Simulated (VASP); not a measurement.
# ZnS, band structure: which settings are enough?

ZnS, P6_3mc (no. 186), 4 atoms in the cell. R2SCAN; PAW potentials Zn, S (PBE set). VASP 6.6.1.

Wanted: band energies at the path's corners within 0.02 eV; smallest gap over path and mesh within 0.01 eV.

What the run is for: bands; Accuracy asked: standard; Route: KPOINTS_OPT.

Band energies at the path's corners: counted from the valence top.

POSCAR:
```
ZnS
1.0
    3.8110000000      0.0000000000      0.0000000000
   -1.9055000000      3.3004228138      0.0000000000
    0.0000000000      0.0000000000      6.2340000000
Zn S
2 2
Direct
    0.6666666667      0.3333333333      0.5000000000
    0.3333333333      0.6666666667      0.0000000000
    0.6666666667      0.3333333333      0.8850000000
    0.3333333333      0.6666666667      0.3850000000
```

The series start from Plane-wave cutoff (eV): 320; k-point mesh: 6 × 6 × 3; k points a path segment: 12; Electronic threshold (eV): 1e-6; Precision mode (PREC): Accurate; Bands in all (NBANDS): 32; Aspherical gradient terms in the spheres (LASPH): yes. Each series keeps the choices made before it, and each single choice may use up half of a tolerance.

## Plane-wave cutoff (eV)

| Plane-wave cutoff (eV) | Band energies at the path's corners, largest deviation (eV) | Smallest gap over path and mesh (eV) | Time (s) |
|---|---|---|---|
| 220 | 0.056 | 2.841 | 113 |
| 280 | 0.009 | 2.817 | 118 |
| 320 | 0.006 | 2.819 | 102 |
| 360 | 0.004 | 2.822 | 160 |
| 440 | 0.000 | 2.826 | 230 |
| 550 (reference) | 0.000 | 2.826 | 395 |

Chosen: 360, the loosest value from which every tighter one stays within half of the tolerance.

## k-point mesh

| k-point mesh | Band energies at the path's corners, largest deviation (eV) | Smallest gap over path and mesh (eV) | Time (s) |
|---|---|---|---|
| 2 × 2 × 2 | 0.120 | 2.765 | 106 |
| 3 × 3 × 2 | 0.032 | 2.807 | 105 |
| 4 × 4 × 2 | 0.009 | 2.818 | 112 |
| 4 × 4 × 3 | 0.009 | 2.818 | 106 |
| 6 × 6 × 3 | 0.001 | 2.822 | 160 |
| 7 × 7 × 4 | 0.000 | 2.822 | 154 |
| 8 × 8 × 5 (reference) | 0.000 | 2.822 | 164 |

Chosen: 4 × 4 × 2.

## Electronic threshold (eV)

| Electronic threshold (eV) | Band energies at the path's corners, largest deviation (eV) | Smallest gap over path and mesh (eV) | Time (s) |
|---|---|---|---|
| 0.001 | 0.010 | 2.807 | 45 |
| 0.0001 | 0.000 | 2.818 | 59 |
| 1e-5 | 0.000 | 2.818 | 60 |
| 1e-6 | 0.000 | 2.818 | 68 |
| 1e-7 (reference) | 0.000 | 2.818 | 73 |

Chosen: 0.0001.

## Precision mode (PREC)

| Precision mode (PREC) | Band energies at the path's corners, largest deviation (eV) | Smallest gap over path and mesh (eV) | Time (s) |
|---|---|---|---|
| SingleN | 0.032 | 2.829 | 47 |
| Normal | 0.001 | 2.818 | 43 |
| Accurate (reference) | 0.000 | 2.818 | 59 |

Chosen: Normal.

## Bands in all (NBANDS)

| Bands in all (NBANDS) | Band energies at the path's corners, largest deviation (eV) | Smallest gap over path and mesh (eV) | Time (s) |
|---|---|---|---|
| 20 | 0.001 | 2.818 | 29 |
| 21 | 0.000 | 2.818 | 29 |
| 22 | 0.000 | 2.818 | 28 |
| 24 | 0.000 | 2.818 | 30 |
| 32 | 0.001 | 2.818 | 43 |
| 42 (reference) | 0.000 | 2.818 | 49 |

Chosen: 20.

## Aspherical gradient terms in the spheres (LASPH)

| Aspherical gradient terms in the spheres (LASPH) | Band energies at the path's corners, largest deviation (eV) | Smallest gap over path and mesh (eV) | Time (s) |
|---|---|---|---|
| no | 0.007 | 2.815 | 21 |
| yes (reference) | 0.000 | 2.818 | 29 |

Chosen: no.

Also changed on the way, by series that aren't shown: k points a path segment: 5.

## All choices together

| Input | Band energies at the path's corners, largest deviation (eV) | Smallest gap over path and mesh (eV) | Time (s) |
|---|---|---|---|
| the program's defaults (naive) | 0.023 | 2.803 | 35 |
| chosen settings | 0.010 | 2.818 | 27 |
| reference settings throughout | 0.000 | 2.826 | 1186 |

The tolerance is met.

2 cheaper combinations failed this check first and made the worst setting one step tighter.

## The input

INCAR:
```
METAGGA  = R2SCAN         # meta-GGA
ISMEAR   = 0              # smearing method
SIGMA    = 0.03           # smearing width, eV
LWAVE    = F              # write WAVECAR
LCHARG   = F              # write CHGCAR
NBANDS   = 20             # bands
PREC     = Normal         # precision mode
LASPH    = F              # aspherical terms in the spheres
LREAL    = F              # projectors in reciprocal space
ALGO     = Normal         # electronic algorithm
EDIFF    = 1E-4           # SCF threshold, eV
NELM     = 120            # most SCF steps
GGA_COMPAT= F            
ENCUT    = 360            # plane-wave cutoff, eV
EFERMI   = MIDGAP       
LMIXTAU  = T             
```

KPOINTS:
```
Automatic mesh
0
Gamma
  6 6 3
  0 0 0
```

KPOINTS_OPT:
```
path GMKGALHA,LM,KH
5
line-mode
reciprocal
 0.0000000000  0.0000000000  0.0000000000  G
 0.5000000000  0.0000000000  0.0000000000  M

 0.5000000000  0.0000000000  0.0000000000  M
 0.3333333333  0.3333333333  0.0000000000  K

 0.3333333333  0.3333333333  0.0000000000  K
 0.0000000000  0.0000000000  0.0000000000  G

 0.0000000000  0.0000000000  0.0000000000  G
 0.0000000000  0.0000000000  0.5000000000  A

 0.0000000000  0.0000000000  0.5000000000  A
 0.5000000000  0.0000000000  0.5000000000  L

 0.5000000000  0.0000000000  0.5000000000  L
 0.3333333333  0.3333333333  0.5000000000  H

 0.3333333333  0.3333333333  0.5000000000  H
 0.0000000000  0.0000000000  0.5000000000  A

 0.5000000000  0.0000000000  0.5000000000  L
 0.5000000000  0.0000000000  0.0000000000  M

 0.3333333333  0.3333333333  0.0000000000  K
 0.3333333333  0.3333333333  0.5000000000  H
```

Commands:
```
cat potpaw_PBE.64/Zn/POTCAR potpaw_PBE.64/S/POTCAR > POTCAR
mpirun -np 1 vasp_std > vasp.out
```

Limits: r2SCAN gaps are mostly well below measured ones.

The chosen input took VASP 6.6.1 27 s on 1 core (Intel Xeon 6975P-C (Granite Rapids)), a shared host.

## An input that fails: fixed density asked without a density file

VASP's message: ERROR: charge density could not be read from file CHGCAR for ICHARG>10.

Changes against the starting input:
```
- NELM = 120
+ NELM = 79
+ ICHARG = 11
```
